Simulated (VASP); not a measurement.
A run of VASP 6.6.1:

The input INCAR:

```
SYSTEM = HoTe
  PREC = Accurate
  ENCUT = 520
  EDIFF = 1E-7
  ISMEAR = -1
  SIGMA = 0.03
  LREAL = .False.
  LASPH = .True.
  NELM = 150
  ALGO = Normal
  ISIF = 2
  LWAVE = .False.
  LCHARG = .False.
  ISPIN = 2
  MAGMOM = 4 0
  LORBIT = 11
  LMAXMIX = 6
  GGA = PE
  NBANDS = 24
```

Contents of KPOINTS:

```
Automatic mesh
0
Gamma
  9 9 9
  0 0 0
```

POSCAR

```
HoTe
1.0
    0.0000000000      3.0557195082      3.0557195082
    3.0557195082      0.0000000000      3.0557195082
    3.0557195082      3.0557195082      0.0000000000
Ho Te
1 1
Direct
    0.0000000000      0.0000000000      0.0000000000
    0.5000000000      0.5000000000      0.5000000000
```

Potentials or basis: VASP PAW PBE potentials, release 64 (Ho, Te).

Command:

```bash
$ cat potpaw_PBE.64/Ho/POTCAR potpaw_PBE.64/Te/POTCAR > POTCAR
$ mpirun -np 1 vasp_std > vasp.out
```

Hardware: 1 thread of AMD EPYC 9R45 96-Core Processor (Zen 5) (shared host).

Estimate the wall time of this run.

Wall time 76 s on 1 thread of AMD EPYC 9R45 96-Core Processor (Zen 5) (shared host), peak memory 0.24 GiB. Counts: scf iterations 20, k points 35.
